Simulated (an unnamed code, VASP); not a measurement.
# H21C13 (amorphous cis-polybutadiene at 500 K): VASP beside the unnamed code

Wanted: the spread between two codes on one cell, functional and k mesh. The cell is taken from a series of runs on this material, whose earlier steps may have relaxed, scaled, displaced or heated it; both programs get it as it stands.

Calculated with the unnamed code; plane waves, with VASP 6.6.1 beside it; PBE with D3(BJ).

## 1. Starting point

The cell holds 204 atoms: 78 C and 126 H. Cell: a = 12.968 Å, b = 12.968 Å, c = 12.968 Å, α = 90.0°, β = 90.0°, γ = 90.0°. As first built, before any earlier steps moved the atoms or strained the cell (in the runner's words): 3 cis-polybutadiene chains of 6 units placed at random, at 0.81 g/cm^3; overlaps pushed apart, then 20 ps at 800 K with MMFF94 bonds, angles, torsions, charges and radii (Halgren, J. Comput. Chem. 17, 490 (1996)) in harmonic and 12-6 forms; charges of ions scaled by 0.8. Snapshot after 30 ps at 500 K and fixed volume.

## 2. VASP: single point, PBE with D3(BJ)

A single point takes one fixed geometry, so differences don't come from the geometry; what else differs is listed under the comparison.

Lines of VASP's logs that name or quote its potential files are left out.

The input, INCAR:

```
SYSTEM = H21C13
PREC = Accurate
ENCUT = 600
EDIFF = 1E-06
NELM = 120
ISMEAR = 0
SIGMA = 0.01
LREAL = Auto
ALGO = Normal
GGA = PE
IVDW = 12
NBANDS = 361
LORBIT = 11
LWAVE = .FALSE.
LCHARG = .FALSE.
ISIF = 2
LASPH = .TRUE.
GGA_COMPAT = .FALSE.
EFERMI = MIDGAP
```

The input, POSCAR:

```
H21C13
1.0
   12.9683200000      0.0000000000      0.0000000000
    0.0000000000     12.9683200000      0.0000000000
    0.0000000000      0.0000000000     12.9683200000
C H
78 126
Direct
    0.8956700000      0.4282700000      0.9780000000
    0.9940500000      0.3781100000      0.0323300000
    0.9711500000      0.3004900000      0.1205400000
    0.9546700000      0.3332200000      0.2153100000
    0.9761700000      0.4358300000      0.2583500000
    0.8830100000      0.4953800000      0.3052000000
    0.8063900000      0.5317600000      0.2312900000
    0.7099400000      0.5067000000      0.2169600000
    0.6418000000      0.4201700000      0.2508700000
    0.5374400000      0.4467200000      0.2949600000
    0.4494500000      0.3606700000      0.2930000000
    0.3463700000      0.3601500000      0.2698400000
    0.2912800000      0.4406600000      0.2002500000
    0.2722100000      0.3828900000      0.0911200000
    0.3554500000      0.4105300000      0.0115600000
    0.3896400000      0.3537000000      0.9325600000
    0.3836800000      0.2400600000      0.9065800000
    0.4675800000      0.1825400000      0.9647300000
    0.5764100000      0.2253800000      0.9596300000
    0.6618400000      0.1929800000      0.0107600000
    0.6552200000      0.1124700000      0.0936600000
    0.7597800000      0.1154100000      0.1497000000
    0.7473300000      0.1364800000      0.2595300000
    0.8001700000      0.0959700000      0.3332800000
    0.8916600000      0.0207100000      0.3119400000
    0.8629600000      0.9111400000      0.3210900000
    0.4041700000      0.9257100000      0.7739900000
    0.5263700000      0.9496800000      0.7863500000
    0.5603600000      0.9754400000      0.6792700000
    0.5948000000      0.0662500000      0.6364100000
[... 168 atom lines left out ...]
    0.8033000000      0.8681700000      0.8429800000
    0.9454600000      0.8669800000      0.0241100000
    0.8168300000      0.8444200000      0.0329400000
    0.9358900000      0.6706500000      0.0239300000
    0.8389600000      0.6675500000      0.9317300000
    0.9654000000      0.7113800000      0.9004900000
```

The input, KPOINTS:

```
Automatic mesh
0
Gamma
1 1 1
0 0 0
```

The projector-augmented-wave data sets are C and H (PBE family, release 64).

Launch:

```console
$ export OMP_NUM_THREADS=3
$ mpirun -np 1 vasp_gam
```

Numbers of over 12 decimals in the logs are rounded to 6 here.

Log:

```text
[banner, memory and clock lines left out]
running    1 mpi-ranks, on    1 nodes
[...]
Offloading initialized ...    1 GPUs detected
[...]
LDA part: xc-table for (Slater+PW92), standard interpolation
 POSCAR, INCAR and KPOINTS ok, starting setup
[...]
entering main loop
       N       E                     dE             d eps       ncg     rms          rms(c)
DAV:   1     0.296535263311E+04    0.29654E+04   -0.22751E+05   722   0.121E+03
DAV:   2    -0.853040286033E+03   -0.38184E+04   -0.35924E+04   915   0.262E+02
DAV:   3    -0.125625564259E+04   -0.40322E+03   -0.39939E+03   916   0.849E+01
DAV:   4    -0.126816614110E+04   -0.11910E+02   -0.11872E+02   908   0.166E+01
[...]
DAV:  17    -0.114918382555E+04    0.61771E-05   -0.21781E-05   876   0.947E-03    0.458E-03
DAV:  18    -0.114918382387E+04    0.16824E-05   -0.43777E-06   828   0.443E-03    0.258E-03
DAV:  19    -0.114918382335E+04    0.52523E-06   -0.83281E-07   596   0.236E-03
   1 F= -.11592175E+04 E0= -.11592175E+04  d E =0.000000E+00
```

Hardware: 1 × NVIDIA H100 80GB HBM3 (shared with other runs) with 1 MPI rank × 3 threads of AMD EPYC 7R13 (Zen 3), shared host.

From OUTCAR (step 2):

```text
  FREE ENERGIE OF THE ION-ELECTRON SYSTEM (eV)
  ---------------------------------------------------
  free  energy   TOTEN  =     -1159.2175467969 eV

  energy  without entropy=    -1159.2175467969  energy(sigma->0) =    -1159.21754680
```

The run ends at a pressure of 0.53 GPa, with forces up to 5.0 eV/Å.

## 3. The unnamed code: single point, PBE with D3(BJ)

The unnamed code runs on its default PAW (the set named soft_2) files.

The same cell, functional and mesh now go to the unnamed code, which takes its cutoff from its data sets.

The input, input.yaml:

```yaml
crystal:
  lattice:
    - [12.96832, 0.0, 0.0]
    - [0.0, 12.96832, 0.0]
    - [0.0, 0.0, 12.96832]
  atoms:
    - { symbol: C, position: [0.89567, 0.42827, 0.978] }
    - { symbol: C, position: [0.99405, 0.37811, 0.03233] }
    - { symbol: C, position: [0.97115, 0.30049, 0.12054] }
    - { symbol: C, position: [0.95467, 0.33322, 0.21531] }
    - { symbol: C, position: [0.97617, 0.43583, 0.25835] }
    - { symbol: C, position: [0.88301, 0.49538, 0.3052] }
    - { symbol: C, position: [0.80639, 0.53176, 0.23129] }
    - { symbol: C, position: [0.70994, 0.5067, 0.21696] }
    - { symbol: C, position: [0.6418, 0.42017, 0.25087] }
    - { symbol: C, position: [0.53744, 0.44672, 0.29496] }
    - { symbol: C, position: [0.44945, 0.36067, 0.293] }
    - { symbol: C, position: [0.34637, 0.36015, 0.26984] }
    - { symbol: C, position: [0.29128, 0.44066, 0.20025] }
    - { symbol: C, position: [0.27221, 0.38289, 0.09112] }
    - { symbol: C, position: [0.35545, 0.41053, 0.01156] }
    - { symbol: C, position: [0.38964, 0.3537, 0.93256] }
    - { symbol: C, position: [0.38368, 0.24006, 0.90658] }
    - { symbol: C, position: [0.46758, 0.18254, 0.96473] }
    - { symbol: C, position: [0.57641, 0.22538, 0.95963] }
    - { symbol: C, position: [0.66184, 0.19298, 0.01076] }
    - { symbol: C, position: [0.65522, 0.11247, 0.09366] }
    - { symbol: C, position: [0.75978, 0.11541, 0.1497] }
    - { symbol: C, position: [0.74733, 0.13648, 0.25953] }
    - { symbol: C, position: [0.80017, 0.09597, 0.33328] }
    - { symbol: C, position: [0.89166, 0.02071, 0.31194] }
    - { symbol: C, position: [0.86296, 0.91114, 0.32109] }
    - { symbol: H, position: [0.8642, 0.37453, 0.92252] }
    - { symbol: H, position: [0.83929, 0.44634, 0.03338] }
    - { symbol: H, position: [0.91251, 0.49432, 0.92806] }
    - { symbol: H, position: [0.03741, 0.44512, 0.06249] }
[... 168 atom lines left out ...]
    - { symbol: H, position: [0.8033, 0.86817, 0.84298] }
    - { symbol: H, position: [0.94546, 0.86698, 0.02411] }
    - { symbol: H, position: [0.81683, 0.84442, 0.03294] }
    - { symbol: H, position: [0.93589, 0.67065, 0.02393] }
    - { symbol: H, position: [0.83896, 0.66755, 0.93173] }
    - { symbol: H, position: [0.9654, 0.71138, 0.90049] }
kpoints:
  mp_grid: { grid: [1, 1, 1] }
hamiltonian:
  xc: pbe
  dispersion: d3bj
scf:
  occupations: { method: fixed }
output:
  forces: true
  stress: true
  populations: true
  dos:
    method: { smearing: { sigma: 0.08 } }
    de: 0.1
    projected: { site_lists: { C: [C], H: [H] } }
  eigenvalues: true
  write_density: true
  write_potential: true
  volumetric_format: npy
```

Launch:

```console
$ dft run input.yaml --threads 4 --pin off --max-ram 8192MiB --backend cpu --events-out ev --progress --plain --runs-dir out
```

Log:

```text
Engine: dft, aarch64-unknown-linux-gnu
Pseudopotentials: kind: paw
Pseudopotential: C, paw, valence charge 4, recommended cutoff 420 eV (normal), C.paw
Pseudopotential: H, paw, valence charge 1, recommended cutoff 420 eV (normal), H.paw
Functional definition: PBE
  parameter kappa = 0.804
  parameter beta = 0.066725
  exchange = pbe_x(kappa = kappa, mu = beta*pi^2/3)
  correlation = pbe_c(beta = beta)
Crystal: 204 atoms, lattice volume = 2180.977 Å³
Basis set: ecut = 420 eV, 42691 PW (Γ), exchange–correlation on 180×180×180 points (8 copies of the dense FFT grid, shifted against one another)
Bands: 423, of which v1, the nominal top of the filled ones, is band 219 counted from 1 (218 counted from 0)
Symmetry: 1 space group operations
Space group: P1 (ITA 1), of the structure as read, at distance tolerance 1.3e-4 Å
k-points: 1
Non-local potential: C, projectors of the file, l = 0: 2, l = 1: 2, l = 2: 1
Non-local potential: H, projectors of the file, l = 0: 2, l = 1: 1
PAW form: soft (Blöchl's): semilocal exchange-correlation on the pseudo side does not see the compensation charge
PAW one-centre angular grid: C, 110 points (default); XC on 64 Gauss nodes
PAW one-centre angular grid: H, 110 points (default); XC on 64 Gauss nodes
Initial density: superposition of atomic densities (neutral atoms: chi_scale 0, normalization atom), corrected by the library's trained network
Initial wavefunctions: pseudopotential atomic-orbital guess
Functional: x = pbe(κ = 0.804, μ = 0.219515), c = pbe(β = 0.066725)
SCF iter   1: F=—  HF=-21586.181069 eV  |F-HF|=—  |Δ(HF+E_count)|=         —  Δρ=4.45e-3  dr2=5.23e-1  ethr=1.77e-3  ⟨swp⟩=5.0  Hψ=1446  notcnv=0  defer=200
preconditioner: auto → Resta (q_TF=auto, 2.088 Å⁻¹)  ε∞=2.2  [insulator: Δε(μ)=4.231 eV  Ē_g=14.957 eV  n_scr=340 (ndim 8)  ℏωp=16.6 eV  f_vac=0.254  ε∞_Penn≈2.2]
SCF iter   2: F=—  HF=-21586.148712 eV  |F-HF|=—  |Δ(HF+E_count)|=   3.24e-2  Δρ=2.28e-3  dr2=1.17e-1  ethr=1.19e-4  ⟨swp⟩=3.0  Hψ=708  notcnv=0  defer=202
SCF iter   3: F=—  HF=-21586.176923 eV  |F-HF|=—  |Δ(HF+E_count)|=   2.82e-2  Δρ=9.85e-4  dr2=3.27e-2  ethr=2.67e-5  ⟨swp⟩=3.0  Hψ=411  notcnv=0  defer=202
SCF iter   4: F=—  HF=-21586.176826 eV  |F-HF|=—  |Δ(HF+E_count)|=   9.71e-5  Δρ=3.43e-4  dr2=3.95e-3  ethr=7.46e-6  ⟨swp⟩=3.0  Hψ=440  notcnv=0  defer=202
SCF iter   5: F=—  HF=-21586.177409 eV  |F-HF|=—  |Δ(HF+E_count)|=   5.83e-4  Δρ=1.11e-4  dr2=4.46e-4  ethr=9.01e-7  ⟨swp⟩=2.0  Hψ=424  notcnv=0  defer=202
SCF iter   6: F=—  HF=-21586.177471 eV  |F-HF|=—  |Δ(HF+E_count)|=   6.22e-5  Δρ=4.64e-5  dr2=7.03e-5  ethr=1.02e-7  ⟨swp⟩=2.0  Hψ=436  notcnv=0  defer=202
SCF iter   7: F=—  HF=-21586.177515 eV  |F-HF|=—  |Δ(HF+E_count)|=   4.32e-5  Δρ=2.08e-5  dr2=1.26e-5  ethr=1.61e-8  ⟨swp⟩=2.0  Hψ=636  notcnv=0  defer=202
SCF iter   8: F=—  HF=-21586.177509 eV  |F-HF|=—  |Δ(HF+E_count)|=   5.70e-6  Δρ=6.17e-6  dr2=1.17e-6  ethr=2.88e-9  ⟨swp⟩=2.0  Hψ=430  notcnv=0  defer=202
SCF iter   9: F=—  HF=-21586.177508 eV  |F-HF|=—  |Δ(HF+E_count)|=   9.42e-7  Δρ=2.41e-6  dr2=2.07e-7  ethr=2.68e-10  ⟨swp⟩=2.0  Hψ=439  notcnv=0  defer=202
SCF iter  10: F=-21586.177508 eV  HF=-21586.177508 eV  |F-HF|=3.42e-8  |Δ(HF+E_count)|=   1.29e-7  Δρ=1.10e-6  dr2=3.88e-8  ethr=2.28e-11  ⟨swp⟩=22.0  Hψ=4142  notcnv=0
SCF 1 converged in 10 iterations: F = -21586.177508 eV  dr2 = 3.88e-8
  greatest PAW one-centre occupation: 0.690 electrons in one spin orbital (limit 2), on the C atom at site 22 (counted from 0), in its partial waves of l = 0
[...]
k-point 0: bands = [... 215 lower, -1.3156, -1.2449, -1.2168, -1.2077, 2.9159, 3.0307, 3.1051, 3.1183, ... 200 higher]
--- Löwdin populations: 204 sites ---
  site symbol       q [e]
     0      C      4.4736
     1      C      4.2803
     2      C      4.1480
     3      C      4.1313
     4      C      4.2792
     5      C      4.2837
     6      C      4.1223
     7      C      4.1426
     8      C      4.2465
     9      C      4.2686
    10      C      4.1545
    11      C      4.1547
    12      C      4.2969
    13      C      4.2689
    14      C      4.1054
    15      C      4.1434
    16      C      4.2580
    17      C      4.2815
    18      C      4.1330
    19      C      4.1592
    20      C      4.2688
    21      C      4.2922
    22      C      4.1207
    23      C      4.1401
[...]
196      H      0.8315
   197      H      0.8260
   198      H      0.8097
   199      H      0.8186
   200      H      0.7902
   201      H      0.8138
   202      H      0.8258
   203      H      0.8072
  spilling = 0.012355 (of n_electrons = 438.000000)
```

Elapsed: 42 s, on 4 threads of Arm Neoverse V2, shared host; peak memory 2.7 GiB.

Reading the cycles: dr2 is the Hartree energy of the density residual (eV), the measure of convergence; HF is the Harris–Foulkes estimate of the energy, which meets the free energy F at convergence.

## 4. Side by side

Known differences besides the potentials themselves: fixed occupations in the unnamed code, narrow Gaussian smearing in VASP; the cutoff is 420 eV in the unnamed code and 600 eV in VASP (PREC = Accurate, projectors in real space). Total energies have different zeros and are not compared.

The two programs side by side:

```tsv
quantity	unnamed code	VASP	difference
pressure (GPa)	0.58	0.53	+0.05
gap on the k mesh (eV)	4.124	4.123	+0.001
```

Forces on 10 of the 204 atoms, those with the largest forces and the largest differences (eV/Å; atoms numbered as in POSCAR):

```tsv
atom	unnamed code x, y, z	VASP x, y, z
C12	2.917, 3.897, -1.370	2.884, 3.889, -1.374
C13	2.819, -1.816, -1.334	2.811, -1.815, -1.332
C14	0.413, 4.437, -0.653	0.414, 4.429, -0.646
C20	-3.568, -0.652, 0.923	-3.536, -0.645, 0.924
C24	2.166, -1.969, 1.859	2.182, -1.981, 1.892
C28	-3.280, 0.161, -2.362	-3.281, 0.159, -2.351
C35	-0.638, -2.230, -3.264	-0.647, -2.215, -3.256
C63	-0.905, -0.901, -1.611	-0.939, -0.910, -1.594
C64	-0.215, 0.920, 1.536	-0.180, 0.927, 1.518
H98	-3.398, 0.623, 1.462	-3.405, 0.625, 1.465
```

The forces differ by 11 meV/Å r.m.s., which is 1.1 % of the r.m.s. force of 1.045 eV/Å (both taken over all components). A gap on the mesh is an upper bound, since the band edges may lie between its points.

## 5. Results

```json
{"r.m.s. force difference (single point, PBE with D3(BJ))": "1.1 % of the r.m.s. force"}
```

In words: The r.m.s. force difference is 1.1 % of the r.m.s. force (single point, PBE with D3(BJ)), within the 3 % picked in this series as the mark of a large difference. How closely two codes agree says nothing of how well the functional describes the real material.

[Lines on the potential files, build, host, timing and source positions are cut from VASP's logs without a mark.]

[Logs are printed without paths, hosts, clocks, repeated set-up lines and the standing remarks that a program may print on its own settings, such as how far it seeks lower states.]

[Hosts, paths, dates, database ids (printed as entryN), source tags and the programs' standing remarks are cut or masked in the printed files.]

[VASP runs that did not converge can be left out without a line of their own.]

[The MMFF94 radii named for the starting cell were scaled by 0.96; in molecules described by MMFF94, hydrogen bound to N, O or S took a small fixed 12-6 site in their place.]
